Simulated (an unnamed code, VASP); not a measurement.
**VCl2O (VCl2O monolayer): VASP beside the unnamed code**

Aim: how closely do two programs agree when they are given the same cell, functional and k mesh? The cell is taken from a series of runs on this material, whose earlier steps may have relaxed, scaled, displaced or heated it; both programs get it as it stands.

Calculated with the unnamed code; plane waves, with VASP 6.6.1 beside it; LDA, DFT+U.

### 1. Set-up

The cell holds 8 atoms: 2 V, 4 Cl and 2 O. Cell: a = 7.284 Å, b = 3.518 Å, c = 18.329 Å, α = 90.0°, β = 90.0°, γ = 90.0°. It derives from VCl2O. One layer cut from the bulk crystal, unrelaxed. Vacuum lies along c.

### 2. The unnamed code: single point, LDA, DFT+U, pair 1

The unnamed code runs on its default PAW (the set named soft_2) files.

A single point takes one fixed geometry, so differences don't come from the geometry; what else differs is listed under the comparison.

input.yaml

```yaml
crystal:
  lattice:
    - [7.28432, 0.0, 0.0]
    - [0.0, 3.517888, 0.0]
    - [0.0, 0.0, 18.329395]
  atoms:
    - { symbol: V, position: [0.25, 0.0, 0.5], spin: 2.0 }
    - { symbol: V, position: [0.75, 0.0, 0.5], spin: -2.0 }
    - { symbol: Cl, position: [0.25, 0.5, 0.409179] }
    - { symbol: Cl, position: [0.75, 0.5, 0.409179] }
    - { symbol: Cl, position: [0.25, 0.5, 0.590821] }
    - { symbol: Cl, position: [0.75, 0.5, 0.590821] }
    - { symbol: O, position: [0.0, 0.0, 0.5] }
    - { symbol: O, position: [0.5, 0.0, 0.5] }
magnetization:
  spin_polarized: true
kpoints:
  mp_grid: { grid: [5, 10, 1] }
hamiltonian:
  xc: lda
  hubbard:
    sites:
      - { species: V, l: d, u_eff: 3.68 }
      - { site: 0, l: d, u_eff: 3.68, starting_ns: [{ spin: up, occupation_matrix: v1_major }, { spin: down, occupation_matrix: v1_minor }] }
      - { site: 1, l: d, u_eff: 3.68, starting_ns: [{ spin: up, occupation_matrix: v1_minor }, { spin: down, occupation_matrix: v1_major }] }
    projectors: ortho-atomic
    occupation_matrices:
      v1_major:
        matrix:
          - [0.844, 0.0, 0.0, 0.264, 0.0]
          - [0.0, 0.288, 0.0, 0.0, 0.0]
          - [0.0, 0.0, 0.328, 0.0, 0.0]
          - [0.264, 0.0, 0.0, 0.524, 0.0]
          - [0.0, 0.0, 0.0, 0.0, 0.295]
      v1_minor:
        matrix:
          - [0.116, 0.0, 0.0, -0.109, 0.0]
          - [0.0, 0.19, 0.0, 0.0, 0.0]
          - [0.0, 0.0, 0.257, 0.0, 0.0]
          - [-0.109, 0.0, 0.0, 0.259, 0.0]
          - [0.0, 0.0, 0.0, 0.0, 0.194]
scf:
  occupations: { method: fermi_dirac, width: 0.07 }
output:
  eigenvalues: true
```

Run with:

```console
$ dft run input.yaml --threads 4 --pin off --max-ram 8192MiB --backend cpu --events-out ev --progress --plain --runs-dir out
```

Numbers of over 12 decimals in the logs are rounded to 6 here.

Log:

```text
Engine: dft, aarch64-unknown-linux-gnu
Pseudopotentials: kind: paw
Pseudopotential: V, paw, valence charge 13, recommended cutoff 420 eV (normal), V.paw
Pseudopotential: Cl, paw, valence charge 7, recommended cutoff 420 eV (normal), Cl.paw
Pseudopotential: O, paw, valence charge 6, recommended cutoff 420 eV (normal), O.paw
Functional definition: SPW92
  exchange = slater_x
  correlation = pw_c
Crystal: 8 atoms, lattice volume = 469.698 Å³
Basis set: ecut = 420 eV, 9139 PW (Γ)
Bands: 43, of which v1, the nominal top of the filled ones, is band 33 counted from 1 (32 counted from 0)
Symmetry: 8 space group operations
Space group: Pmmm (ITA 47), of the structure as read, at distance tolerance 7.8e-5 Å
Magnetic group: BNS 47.254 (UNI 352), of the structure as read, at distance tolerance 7.8e-5 Å
k-points: 18 of 50
Non-local potential: V, projectors of the file, l = 0: 3, l = 1: 2, l = 2: 3, l = 3: 1
Non-local potential: Cl, projectors of the file, l = 0: 2, l = 1: 2, l = 2: 2
Non-local potential: O, projectors of the file, l = 0: 2, l = 1: 2, l = 2: 1
PAW form: soft (Blöchl's): semilocal exchange-correlation on the pseudo side does not see the compensation charge
PAW frozen core: V, regenerated for the run's functional, and the local potential with it (the file was generated under x = pbe(κ = 0.804, μ = 0.219515), c = pbe(β = 0.066725))
PAW frozen core: Cl, regenerated for the run's functional, and the local potential with it (the file was generated under x = pbe(κ = 0.804, μ = 0.219515), c = pbe(β = 0.066725))
PAW frozen core: O, regenerated for the run's functional, and the local potential with it (the file was generated under x = pbe(κ = 0.804, μ = 0.219515), c = pbe(β = 0.066725))
PAW one-centre angular grid: V, 590 points (default); XC on 64 Gauss nodes
PAW one-centre angular grid: Cl, 110 points (default); XC on 64 Gauss nodes
PAW one-centre angular grid: O, 110 points (default); XC on 64 Gauss nodes
Initial density: superposition of atomic densities (neutral atoms: chi_scale 0, normalization atom)
Starting moments: Σ|m| = 4 μB on 2 of 8 sites
Starting magnetic order: antiferromagnet; a translation exchanges its spin sublattices: spin-degenerate at every k-point
Initial wavefunctions: pseudopotential atomic-orbital guess
Functional: x = slater, c = lda
SCF iter   1: F=—  HF=-11014.266220 eV  |F-HF|=—  |Δ(HF+E_count)|=         —  Δρ=4.39e-2 (↑4.39e-2 ↓4.39e-2)  dr2=2.87e1  dr2_m=2.08e0  M=0.000 μB ∫|m|=2.465 μB  β_m=0.30  ethr=3.10e-3  ⟨swp⟩=9.8  Hψ=3406  notcnv=0
preconditioner: auto → Resta (q_TF=auto, 1.967 Å⁻¹)  ε∞=2.3  [insulator: Δε(μ)=1.994 eV  Ē_g=10.669 eV  σ=0.070 eV  W_gap=1.00  n_scr=52 (ndim 8)  ℏωp=12.1 eV  f_vac=0.650  D(μ)=0.00/eV (n_scr^D=0)  ε∞_Penn≈2.3  vacuum switching on, ρ_ref=8.3e-3 e/Å³]
spin=Collinear: Resta preconditioning applied to the charge; magnetization (m = ρ↑ − ρ↓) channel mixes plain (no charge-response kernel on spin).
SCF iter   2: F=—  HF=-11008.745089 eV  |F-HF|=—  |Δ(HF+E_count)|=    5.52e0  Δρ=1.67e-2 (↑1.67e-2 ↓1.67e-2)  dr2=3.72e0  dr2_m=3.69e-1  M=0.000 μB ∫|m|=3.065 μB  β_m=0.30  ethr=3.10e-3  ⟨swp⟩=3.9  Hψ=2219  notcnv=0  defer=18
SCF iter   3: F=—  HF=-11008.439216 eV  |F-HF|=—  |Δ(HF+E_count)|=   3.06e-1  Δρ=1.21e-2 (↑1.21e-2 ↓1.21e-2)  dr2=8.36e-1  dr2_m=3.80e-1  M=0.000 μB ∫|m|=2.786 μB  β_m=0.30  ethr=3.10e-3  ⟨swp⟩=3.0  Hψ=1540  notcnv=0  defer=18
SCF iter   4: F=—  HF=-11008.357193 eV  |F-HF|=—  |Δ(HF+E_count)|=   8.20e-2  Δρ=7.58e-3 (↑7.58e-3 ↓7.58e-3)  dr2=2.63e-1  dr2_m=1.44e-1  M=0.000 μB ∫|m|=2.863 μB  β_m=1.00  ethr=1.27e-3  ⟨swp⟩=2.2  Hψ=1265  notcnv=0  defer=18
SCF iter   5: F=—  HF=-11008.384350 eV  |F-HF|=—  |Δ(HF+E_count)|=   2.72e-2  Δρ=2.78e-3 (↑2.78e-3 ↓2.78e-3)  dr2=1.26e-1  dr2_m=7.57e-3  M=0.000 μB ∫|m|=2.751 μB  β_m=0.30  ethr=3.99e-4  ⟨swp⟩=2.4  Hψ=1539  notcnv=0  defer=19
SCF iter   6: F=—  HF=-11008.380747 eV  |F-HF|=—  |Δ(HF+E_count)|=   3.60e-3  Δρ=1.51e-3 (↑1.51e-3 ↓1.51e-3)  dr2=3.55e-2  dr2_m=1.72e-3  M=0.000 μB ∫|m|=2.770 μB  β_m=1.00  ethr=1.91e-4  ⟨swp⟩=2.0  Hψ=1366  notcnv=0  defer=19
SCF iter   7: F=—  HF=-11008.380231 eV  |F-HF|=—  |Δ(HF+E_count)|=   5.16e-4  Δρ=4.15e-4 (↑4.15e-4 ↓4.15e-4)  dr2=4.11e-4  dr2_m=6.04e-4  M=0.000 μB ∫|m|=2.726 μB  β_m=0.30  ethr=5.38e-5  ⟨swp⟩=2.0  Hψ=1321  notcnv=0  defer=19
SCF iter   8: F=—  HF=-11008.383332 eV  |F-HF|=—  |Δ(HF+E_count)|=   3.10e-3  Δρ=4.02e-4 (↑4.02e-4 ↓4.02e-4)  dr2=1.14e-4  dr2_m=6.51e-4  M=0.000 μB ∫|m|=2.710 μB  β_m=0.30  ethr=6.23e-7  ⟨swp⟩=2.0  Hψ=1355  notcnv=0  defer=19
Mixer restart at iter 8: flushing history
spin-set hold released at iteration 8 (site moments contracting): the magnetisation degrees of freedom join the quasi-Newton model from the next iteration; the mixer history was flushed
SCF iter   9: F=—  HF=-11008.385211 eV  |F-HF|=—  |Δ(HF+E_count)|=   1.88e-3  Δρ=4.27e-4 (↑4.27e-4 ↓4.27e-4)  dr2=1.69e-4  dr2_m=7.38e-4  M=0.000 μB ∫|m|=2.693 μB  β_m=0.65  ethr=1.73e-7  ⟨swp⟩=2.2  Hψ=1284  notcnv=0  defer=19
SCF iter  10: F=—  HF=-11008.391075 eV  |F-HF|=—  |Δ(HF+E_count)|=   5.86e-3  Δρ=9.83e-4 (↑9.83e-4 ↓9.83e-4)  dr2=2.03e-2  dr2_m=4.72e-5  M=0.000 μB ∫|m|=2.647 μB  β_m=0.40  ethr=1.73e-7  ⟨swp⟩=3.0  Hψ=1948  notcnv=0  defer=19  recentre
SCF iter  11: F=—  HF=-11008.388436 eV  |F-HF|=—  |Δ(HF+E_count)|=   2.64e-3  Δρ=2.87e-4 (↑2.87e-4 ↓2.87e-4)  dr2=7.88e-5  dr2_m=3.41e-4  M=0.000 μB ∫|m|=2.639 μB  β_m=0.73  ethr=1.73e-7  ⟨swp⟩=3.0  Hψ=1916  notcnv=0  defer=19
SCF iter  12: F=—  HF=-11008.388525 eV  |F-HF|=—  |Δ(HF+E_count)|=   8.91e-5  Δρ=8.09e-5 (↑8.09e-5 ↓8.09e-5)  dr2=1.20e-4  dr2_m=5.64e-6  M=0.000 μB ∫|m|=2.610 μB  β_m=0.58  ethr=1.19e-7  ⟨swp⟩=2.1  Hψ=1264  notcnv=0  defer=19
SCF iter  13: F=—  HF=-11008.388514 eV  |F-HF|=—  |Δ(HF+E_count)|=   1.09e-5  Δρ=5.03e-5 (↑5.03e-5 ↓5.03e-5)  dr2=4.41e-5  dr2_m=3.00e-6  M=0.000 μB ∫|m|=2.608 μB  β_m=0.47  ethr=1.19e-7  ⟨swp⟩=2.0  Hψ=1205  notcnv=0  defer=19
SCF iter  14: F=—  HF=-11008.388508 eV  |F-HF|=—  |Δ(HF+E_count)|=   5.93e-6  Δρ=1.17e-5 (↑1.17e-5 ↓1.17e-5)  dr2=2.09e-6  dr2_m=2.06e-7  M=0.000 μB ∫|m|=2.606 μB  β_m=0.74  ethr=6.69e-8  ⟨swp⟩=2.3  Hψ=1057  notcnv=0  defer=19
iter 15 did not close the SCF: its close was put off for the exchange–correlation potential of the local minority spin (scf_convergence_deferred on its scf_iter line)
SCF iter  15: F=-11008.388508 eV  HF=-11008.388508 eV  |F-HF|=2.07e-8  |Δ(HF+E_count)|=   6.10e-8  Δρ=1.65e-6 (↑1.65e-6 ↓1.65e-6)  dr2=2.85e-8  dr2_m=5.68e-9  M=0.000 μB ∫|m|=2.605 μB  β_m=0.77  ethr=1.52e-10  ⟨swp⟩=12.6  Hψ=3127  notcnv=0
iter 16 met the thresholds in force, and the SCF goes on: an eigenvalue changes by 1.48 meV, over its tolerance of 1.00 meV (output.eigenvalues, Limitations)
SCF iter  16: F=-11008.388508 eV  HF=-11008.388508 eV  |F-HF|=2.96e-10  |Δ(HF+E_count)|=   3.73e-9  Δρ=2.02e-7 (↑2.02e-7 ↓2.02e-7)  dr2=6.60e-10  dr2_m=8.15e-11  M=0.000 μB ∫|m|=2.605 μB  β_m=0.80  ethr=4.32e-11  ⟨swp⟩=1.7  Hψ=2239  notcnv=0
SCF iter  17: F=-11008.388508 eV  HF=-11008.388508 eV  |F-HF|=8.00e-11  |Δ(HF+E_count)|=  1.60e-10  Δρ=8.17e-8 (↑8.17e-8 ↓8.17e-8)  dr2=8.71e-11  dr2_m=9.71e-12  M=0.000 μB ∫|m|=2.605 μB  ethr=1.00e-12  ⟨swp⟩=1.0  Hψ=2047  notcnv=0
SCF 1 converged in 17 iterations: F = -11008.388508 eV  dr2 = 8.71e-11
  greatest PAW one-centre occupation: 1.000 electrons in one spin orbital (limit 2), on the V atom at site 1 (counted from 0), in its partial waves of l = 0
SCF converged after 17 iterations
an eigenvalue changed by more than its tolerance at an iteration that met the thresholds in force, so the SCF went on 1 time: the last check found none over its tolerance
Magnetization: 0.0000 μB (33.0000 up, 33.0000 down)
Absolute magnetization: 2.6047 μB (∫|ρ↑−ρ↓|, with the PAW one-centre terms)
Spin contamination: 1.0558 ħ² per cell (⟨S²⟩ above its minimum at these occupations)
Per-site moments (μB) at R_I (Å): [(0.853090, 0.7511955), (-0.853090, 0.751195), (-0.012399, 0.998990), (0.012399, 0.998990), (-0.012399, 0.998990), (0.012399, 0.998990), (-5.754849925247613e-17, 0.7511955), (5.4354181249317503e-17, 0.751195)]
Free energy (F): -11008.388508 eV
Harris-Foulkes:  -11008.388508 eV  (|F-HF|=8.00e-11)
Internal energy: -11008.388493 eV  (E = F + TS)
E sigma→0 (E₀):  -11008.388501 eV
Entropy (-TS):   -0.000015 eV (-0.002 meV/atom)
Fermi energy:    -3.431667 eV
--- Per-component energies (eV) ---
  E_band       = -1239.621951
  E_kinetic    = 1648.687132
  E_local      = -33098.052270  (includes V_loc(G=0)·N_el)
  E_nonlocal   = 130.044936
  E_hartree    = 15761.605190
  E_xc         = -820.449764
  E_vxc        = -993.002576  (∫ρ·V_xc dr)
  E_hubbard    = 6.064684  (on-site DFT+U / exact-exchange correction)
  E_vhub       = 0.016791  (the Hubbard potential's part of the band-sum identity)
  E_paw        = -4910.443813  (= ΣΔE_a)
  E_vpaw       = -450.533041  (= ΣTr[D̂ρ^β])
  E_aug_tail   = 0.005796  (compensation charges beyond the density's cutoff)
  E_ewald      = 10272.501507
  E_core_change = 1.648110  (= ΣΔE_core)
  E_smearing   = -0.000015  (= −TS)
  E_closure    = 0.000000  (closes the sum)
  Σ components = -11008.388508   (vs F -11008.388508, Δ=0.00e0)
--- Specified on-site occupations, and those of the state reported ---
  electrons in the specified blocks: 6.5900 specified, 6.5829 found
  site 1 (l=d) ↓: largest change of an orbital's occupation 0.0142; electrons 2.2790 specified, 2.2531 found; spectral distance 0.0186
  site 0 (l=d) ↑: largest change of an orbital's occupation 0.0142; electrons 2.2790 specified, 2.2531 found; spectral distance 0.0186
  site 1 (l=d) ↑: largest change of an orbital's occupation 0.0093; electrons 1.0160 specified, 1.0383 found; spectral distance 0.0128
  site 0 (l=d) ↓: largest change of an orbital's occupation 0.0093; electrons 1.0160 specified, 1.0383 found; spectral distance 0.0128
--- Band table (eV; the first three rows and the last of 36) ---
  k-point 0 ↑: bands = [... 29 lower, -4.9241, -4.6237, -4.4182, -4.2844, -2.6595, -2.1328, -1.2874, -1.0478, ... 6 higher]
  k-point 1 ↑: bands = [... 29 lower, -4.7966, -4.6820, -4.4563, -4.3580, -2.6105, -2.1792, -1.1824, -1.1097, ... 6 higher]
  k-point 2 ↑: bands = [... 29 lower, -4.7722, -4.6223, -4.5456, -4.4612, -2.4914, -2.3121, -1.3554, -0.8467, ... 6 higher]
  k-point 17 ↓: bands = [... 29 lower, -5.1755, -4.7932, -4.3172, -4.2101, -1.9500, -1.9407, -1.0048, -0.9456, ... 6 higher]
Occupation matrices written to <dir>
```

Run time: 14 s. Hardware: 4 threads of Arm Neoverse V1, shared host; peak memory 1.2 GiB.

Reading the cycles: dr2 is the Hartree energy of the density residual (eV), the measure of convergence; HF is the Harris–Foulkes estimate of the energy, which meets the free energy F at convergence.

(Continued in part 2 of 3.)

[Lines on the potential files, build, host, timing and source positions are cut from VASP's logs without a mark.]

[Logs are printed without paths, hosts, clocks, repeated set-up lines and the standing remarks that a program may print on its own settings, such as how far it seeks lower states.]

[Hosts, paths, dates, database ids (printed as entryN), source tags and the programs' standing remarks are cut or masked in the printed files.]

[VASP runs that did not converge can be left out without a line of their own.]
